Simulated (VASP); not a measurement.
# CsCrCl3 (P6_3mc) in VASP: single point with r2SCAN

Aim: the single point of CsCrCl3 with r2SCAN.

All numbers are computed with VASP 6.6.1; they aren't measurements. Logs are shortened: lines on timing, memory, paths and dates and some standing lists are left out, and cuts for length are marked.

### Step 1. The cell of the first run

Symmetry: P6_3mc, No. 186, hexagonal system. Conventional cell: a = 7.256 Å, b = 7.256 Å, c = 6.224 Å, α = 90.00°, β = 90.00°, γ = 120.00°. Within 4.8 Å of Cs (site symmetry 3m) lie 12 Cl at 3.63 to 3.96 Å and 6 Cr at 4.47 Å. Cr (site symmetry 3m) has 6 Cl at 2.42 to 2.62 Å and 2 Cr at 3.11 Å within 3.2 Å. Cl (site symmetry m) has 2 Cr at 2.42 to 2.62 Å within 3.2 Å.

### Step 2. Single point, r2SCAN

Contents of POSCAR:

```
CsCrCl3
1.0
    7.2560000000      0.0000000000      0.0000000000
   -3.6280000000      6.2838803300      0.0000000000
    0.0000000000      0.0000000000      6.2240000000
Cs Cr Cl
2 2 6
Direct
    0.3333333300      0.6666666700      0.7500000000
    0.6666666700      0.3333333300      0.2500000000
    0.0000000000      0.0000000000      0.0014000000
    0.0000000000      0.0000000000      0.5014000000
    0.1572000000      0.8428000000      0.2772000000
    0.3144000000      0.1572000000      0.7772000000
    0.1572000000      0.3144000000      0.2772000000
    0.8428000000      0.1572000000      0.7772000000
    0.6856000000      0.8428000000      0.2772000000
    0.8428000000      0.6856000000      0.7772000000
```

Contents of INCAR.step1:

```
ALGO = Normal
EDIFF = 1E-4
ENCUT = 520
GGA = PE
ISMEAR = -1
LASPH = True
LCHARG = False
LREAL = False
LWAVE = True
NBANDS = 53
NELM = 60
PREC = Accurate
SIGMA = 0.05
```

Contents of INCAR.step2:

```
ALGO = Normal
EDIFF = 1E-6
ENCUT = 520
ISIF = 2
ISMEAR = -1
ISTART = 1
LASPH = True
LCHARG = False
LMIXTAU = True
LREAL = False
LWAVE = False
METAGGA = R2SCAN
NBANDS = 53
NELM = 60
PREC = Accurate
SIGMA = 0.05
```

Contents of KPOINTS:

```
k-points
0
Gamma
  5 5 5
```

Potentials or basis: VASP PAW PBE potentials, release 64 (Cs_sv, Cr_pv, Cl).

Command:

```console
cat potpaw_PBE.64/Cs_sv/POTCAR potpaw_PBE.64/Cr_pv/POTCAR potpaw_PBE.64/Cl/POTCAR > POTCAR
cp INCAR.step1 INCAR
mpirun -np 1 vasp_std > vasp.out
cp INCAR.step2 INCAR
mpirun -np 1 vasp_std > vasp.out
```

OUTCAR:

```text
EDIFF = 1E-6
   ENCUT = 520
   ISIF = 2
   ISMEAR = -1
   ISTART = 1
   LASPH = True
   LREAL = False
   METAGGA = R2SCAN
   NELM = 60
   PREC = Accurate

 ion  position               nearest neighbor table
   1  0.333  0.667  0.750-
   2  0.667  0.333  0.250-
   3  0.000  0.000  0.001-   6 2.42   8 2.42  10 2.42   9 2.62   5 2.62   7 2.62   4 3.11   4 3.11

   4  0.000  0.000  0.501-   9 2.42   5 2.42   7 2.42   6 2.62   8 2.62  10 2.62   3 3.11   3 3.11

   5  0.157  0.843  0.277-   4 2.42   3 2.62
   6  0.314  0.157  0.777-   3 2.42   4 2.62
   7  0.157  0.314  0.277-   4 2.42   3 2.62
   8  0.843  0.157  0.777-   3 2.42   4 2.62
   9  0.686  0.843  0.277-   4 2.42   3 2.62
  10  0.843  0.686  0.777-   3 2.42   4 2.62

  LATTYP: Found a hexagonal cell.
 ALAT       =     7.2560000000
 C/A-ratio  =     0.8577728776

  Lattice vectors:

 A1 = (   7.2560000000,   0.0000000000,   0.0000000000)
 A2 = (  -3.6280000000,   6.2838803300,   0.0000000000)
 A3 = (   0.0000000000,   0.0000000000,   6.2240000000)

Analysis of symmetry for initial positions (statically):
=====================================================================
 Subroutine PRICEL returns:
 Original cell was already a primitive cell.

 Routine SETGRP: Setting up the symmetry group for a
 hexagonal supercell.

 Subroutine GETGRP returns: Found 12 space group operations
 (whereof  6 operations were pure point group operations)
 out of a pool of 24 trial point group operations.

The static configuration has the point symmetry C_3v.
 The point group associated with its full space group is C_6v.

Analysis of symmetry for dynamics (positions and initial velocities):
=====================================================================
 Subroutine PRICEL returns:
 Original cell was already a primitive cell.

 Routine SETGRP: Setting up the symmetry group for a
 hexagonal supercell.

 Subroutine GETGRP returns: Found 12 space group operations
 (whereof  6 operations were pure point group operations)
 out of a pool of 24 trial point group operations.

The dynamic configuration has the point symmetry C_3v.
 The point group associated with its full space group is C_6v.

 Subroutine INISYM returns: Found 12 space group operations
 (whereof  6 operations are pure point group operations),
 and found     1 'primitive' translations

----------------------------------------------------------------------------------------

                                     Primitive cell

  volume of cell :     283.7885

  direct lattice vectors                    reciprocal lattice vectors
     7.256000000  0.000000000  0.000000000     0.137816979  0.079568670  0.000000000
    -3.628000000  6.283880330  0.000000000     0.000000000  0.159137340  0.000000000
     0.000000000  0.000000000  6.224000000     0.000000000  0.000000000  0.160668380

  length of vectors
     7.256000000  7.256000000  6.224000000     0.159137340  0.159137340  0.160668380

  position of ions in fractional coordinates (direct lattice)
     0.333333330  0.666666670  0.750000000
     0.666666670  0.333333330  0.250000000
     0.000000000  0.000000000  0.001400000
     0.000000000  0.000000000  0.501400000
     0.157200000  0.842800000  0.277200000
     0.314400000  0.157200000  0.777200000
     0.157200000  0.314400000  0.277200000
     0.842800000  0.157200000  0.777200000
     0.685600000  0.842800000  0.277200000
     0.842800000  0.685600000  0.777200000

  ion indices of the primitive-cell ions
   primitive index   ion index
                 1           1
                 2           2
                 3           3
                 4           4
                 5           5
                 6           6
                 7           7
                 8           8
                 9           9
                10          10

----------------------------------------------------------------------------------------

 KPOINTS: k-points

Automatic generation of k-mesh.
 Grid dimensions read from file:
 generate k-points for:    5    5    5

 Generating k-lattice:

  Cartesian coordinates                     Fractional coordinates (reciprocal lattice)
     0.027563396  0.015913734  0.000000000     0.200000000  0.000000000  0.000000000
     0.000000000  0.031827468  0.000000000     0.000000000  0.200000000  0.000000000
     0.000000000  0.000000000  0.032133676     0.000000000  0.000000000  0.200000000

  Length of vectors
     0.031827468  0.031827468  0.032133676

  Shift w.r.t. Gamma in fractional coordinates (k-lattice)
     0.000000000  0.000000000  0.000000000

 Subroutine IBZKPT returns following result:
 ===========================================

 Found     15 irreducible k-points:

 Following reciprocal coordinates:
            Coordinates               Weight
  0.000000  0.000000  0.000000      1.000000
  0.200000 -0.000000  0.000000      6.000000
  0.400000 -0.000000  0.000000      6.000000
  0.200000  0.200000  0.000000      6.000000
  0.400000  0.200000  0.000000      6.000000
  0.000000  0.000000  0.200000      2.000000
  0.200000 -0.000000  0.200000     12.000000
  0.400000 -0.000000  0.200000     12.000000
  0.200000  0.200000  0.200000     12.000000
  0.400000  0.200000  0.200000     12.000000
  0.000000  0.000000  0.400000      2.000000
  0.200000 -0.000000  0.400000     12.000000
  0.400000 -0.000000  0.400000     12.000000
  0.200000  0.200000  0.400000     12.000000
  0.400000  0.200000  0.400000     12.000000
   k-points           NKPTS =     15   k-points in BZ     NKDIM =     15   number of bands    NBANDS=     53
   number of dos      NEDOS =    301   number of ions     NIONS =     10
   total plane-waves  NPLWV = 139968
   dimension x,y,z NGX =    54 NGY =   54 NGZ =   48
   dimension x,y,z NGXF=   108 NGYF=  108 NGZF=   96
   ions per type =               2   2   6
   NGX,Y,Z   is equivalent  to a cutoff of  12.37, 12.37, 12.82 a.u.
   NGXF,Y,Z  is equivalent  to a cutoff of  24.74, 24.74, 25.64 a.u.
 SYSTEM =  unknown system
   PREC   = accura    normal or accurate (medium, high low for compatibility)
   ISTART =      1    job   : 0-new  1-cont  2-samecut
   ICHARG =      0    charge: 1-file 2-atom 10-const
   ISPIN  =      1    spin polarized calculation?
   LNONCOLLINEAR =      F non collinear calculations
   LSORBIT =      F    spin-orbit coupling
   LASPH  =      T    aspherical Exc in radial PAW
   ENCUT  =  520.0 eV  38.22 Ry    6.18 a.u.  13.49 13.49 11.57*2*pi/ulx,y,z
   NELM   =     60;   NELMIN=  2; NELMDL=  0     # of ELM steps
   EDIFF  = 0.1E-05   stopping-criterion for ELM
   LREAL  =      F    real-space projection
   EDIFFG = 0.1E-04   stopping-criterion for IOM
   NSW    =      0    number of steps for IOM
   IBRION =     -1    ionic relax: 0-MD 1-quasi-New 2-CG
   NFREE  =      0    steps in history (QN), initial steepest desc. (CG)
   ISIF   =      2    stress and relaxation
   ISYM   =      2    0-nonsym 1-usesym 2-fastsym
   POTIM  = 0.5000    time-step for ionic-motion
   TEBEG  =    0.0;   TEEND  =   0.0 temperature during run
   PSTRESS=    0.0 pullay stress
   NELECT =      84.0000    total number of electrons
   NUPDOWN=      -1.0000    fix difference up-down
   EMIN   =  10.00;   EMAX   =-10.00  energy-range for DOS
   EFERMI =   0.00;   METHOD = LEGACY
   ISMEAR =    -1;   SIGMA  =   0.05  broadening in eV -4-tet -1-fermi 0-gaus
   EFERMI_NEDOS =   21; number of points for ismear=-14 and -15
   IALGO  =     38    algorithm
   IMIX   =      4    mixing-type and parameters
     AMIX     =   0.40;   BMIX     =  1.00
     AMIX_MAG =   1.60;   BMIX_MAG =  1.00
  volume/ion in A,a.u.               =      28.38       191.51
  Fermi-wavevector in a.u.,A,eV,Ry     =   1.091029  2.061746 16.195620  1.190345
  Thomas-Fermi vector in A             =   2.227266
   LORBIT       =      0    0 simple, 1 ext, 2 COOP (PROOUT), +10 PAW based schemes
   METAGGA = R2SCAN    functional components
   LHFCALC =     F    Hartree Fock is set to
   AEXX    =    0.0000 exact exchange contribution
   IVDW    =     0    specifies the selected vdW correction
   LEPSILON=     F    determine dielectric tensor
   LRPA    =     F    only Hartree local field effects (RPA)
 non-spin polarized calculation
  energy-cutoff  :      520.00
  volume of cell :      283.79
 maximum number of plane-waves:      7673
 NGX is ok and might be reduce to    54
   NGX = 27   NGY = 27   NGZ = 23

 number of electron      84.0000007 magnetization

 Free energy of the ion-electron system (eV)
  ---------------------------------------------------
  ext. energy  EPLUGINS =         0.00000000
  ---------------------------------------------------
  free energy    TOTEN  =      -129.09753455 eV

  energy without entropy =     -128.91552797  energy(sigma->0) =     -129.00653126

 E-fermi :   2.9164     XC(G=0):  -8.9266

 val. band max:        2.9082763737   @ k =   0.4000  -0.0000   0.4000
 cond. band min:       2.9177878445   @ k =   0.2000  -0.0000   0.0000
 fundamental gap:      0.0095114709
 Fermi energy:         2.9164462126

 k-point     1 :       0.0000    0.0000    0.0000
  band No.  band energies     occupation
      1     -41.8086      2.00000
      2     -41.7414      2.00000
      3     -41.5651      2.00000
      4     -41.5650      2.00000
      5     -41.5573      2.00000
      6     -41.5572      2.00000
[... 45 lines left out ...]
     52       7.6066      0.00000
     53       7.6066      0.00000

 k-point     2 :       0.2000   -0.0000    0.0000
  band No.  band energies     occupation
      1     -41.8086      2.00000
      2     -41.7414      2.00000
      3     -41.5651      2.00000
      4     -41.5650      2.00000
      5     -41.5573      2.00000
      6     -41.5572      2.00000
[... 45 lines left out ...]
     52       7.6204      0.00000
     53       7.7881      0.00000

 k-point     3 :       0.4000   -0.0000    0.0000
  band No.  band energies     occupation
      1     -41.8086      2.00000
      2     -41.7414      2.00000
      3     -41.5651      2.00000
      4     -41.5650      2.00000
      5     -41.5573      2.00000
      6     -41.5572      2.00000
[... 45 lines left out ...]
     52       7.6488      0.00000
     53       8.1018      0.00000
[... 561 lines left out ...]
 k-point    14 :       0.2000    0.2000    0.4000
  band No.  band energies     occupation
      1     -41.7855      2.00000
      2     -41.7647      2.00000
      3     -41.5624      2.00000
      4     -41.5623      2.00000
      5     -41.5600      2.00000
      6     -41.5599      2.00000
[... 45 lines left out ...]
     52       7.5774      0.00000
     53       7.7458      0.00000

 k-point    15 :       0.4000    0.2000    0.4000
  band No.  band energies     occupation
      1     -41.7855      2.00000
      2     -41.7647      2.00000
      3     -41.5624      2.00000
      4     -41.5623      2.00000
      5     -41.5600      2.00000
      6     -41.5599      2.00000
[... 45 lines left out ...]
     52       7.9071      0.00000
     53       8.0534      0.00000

------------------------ aborting loop because EDIFF is reached ----------------------------------------

  FORCE on cell =-STRESS in cart. coord.  units (eV):
  Direction    XX          YY          ZZ          XY          YZ          ZX
  --------------------------------------------------------------------------------------
  -------------------------------------------------------------------------------------
  Total       -5.2809663     -5.2809663    -10.7163314      0.0000000      0.0000000      0.0000000
  in kB      -29.8146155    -29.8146155    -60.5009166      0.0000000      0.0000000      0.0000000
  external PRESSURE =     -40.0433825 kB  Pullay stress =       0.0000000 kB

 VOLUME and BASIS-vectors are now :
 -----------------------------------------------------------------------------
  energy-cutoff  :      520.00
  volume of cell :      283.79
      direct lattice vectors                 reciprocal lattice vectors
     7.256000000  0.000000000  0.000000000     0.137816979  0.079568670  0.000000000
    -3.628000000  6.283880330  0.000000000     0.000000000  0.159137340  0.000000000
     0.000000000  0.000000000  6.224000000     0.000000000  0.000000000  0.160668380

 POSITION                                       TOTAL-FORCE (eV/Angst)
 -----------------------------------------------------------------------------------
     -0.00000      4.18925      4.66800         0.000000     -0.000000      0.059860
      3.62800      2.09463      1.55600         0.000000     -0.000000      0.059860
      0.00000      0.00000      0.00871         0.000000     -0.000000      0.655546
      0.00000      0.00000      3.12071         0.000000     -0.000000      0.655546
     -1.91704      5.29605      1.72529        -0.737040      0.425530     -0.238469
      1.71096      0.98783      4.83729        -0.737040     -0.425530     -0.238469
      0.00000      1.97565      1.72529         0.000000     -0.851061     -0.238469
      5.54504      0.98783      4.83729         0.737040     -0.425530     -0.238469
      1.91704      5.29605      1.72529         0.737040      0.425530     -0.238469
      3.62800      4.30823      4.83729         0.000000      0.851061     -0.238469
 -----------------------------------------------------------------------------------
    total drift:                               -0.000057      0.000032      0.008477

  FREE ENERGIE OF THE ION-ELECTRON SYSTEM (eV)
  ---------------------------------------------------
  free  energy   TOTEN  =      -129.0975345513 eV

  energy  without entropy=     -128.9155279743  energy(sigma->0) =     -129.00653126
```

Run time: 9.8 min. Hardware: 1 thread of Intel Xeon Platinum 8559C (Emerald Rapids), shared host; peak memory 0.51 GiB.

What came out:

```
Free energy            : -129.0975 eV
Pressure               : -4.0 GPa
Largest force          : 0.884 eV/Å
Band gap on the k mesh : zero (bands 42 and 43 overlap by 0.08 eV)
```

Forces on the atoms (eV/Å):
```
Cs   0.000  0.000  0.060
Cs   0.000  0.000  0.060
Cr   0.000  0.000  0.656
Cr   0.000  0.000  0.656
Cl  -0.737  0.426 -0.238
Cl  -0.737 -0.426 -0.238
Cl   0.000 -0.851 -0.238
Cl   0.737 -0.426 -0.238
Cl   0.737  0.426 -0.238
Cl   0.000  0.851 -0.238
```

Stress tensor (GPa, compression positive):
```
-2.98  0.00  0.00
 0.00 -2.98  0.00
 0.00  0.00 -6.05
```

Caveat: the cell stands under tension; the PAW data sets were made with another functional, which shifts forces and pressure a little; spin-orbit coupling is left out, which moves the levels of the heavy elements; the run has no spin polarisation; semilocal functionals often make such compounds metallic where correlation or magnetic order opens a gap, which also shifts bond lengths.
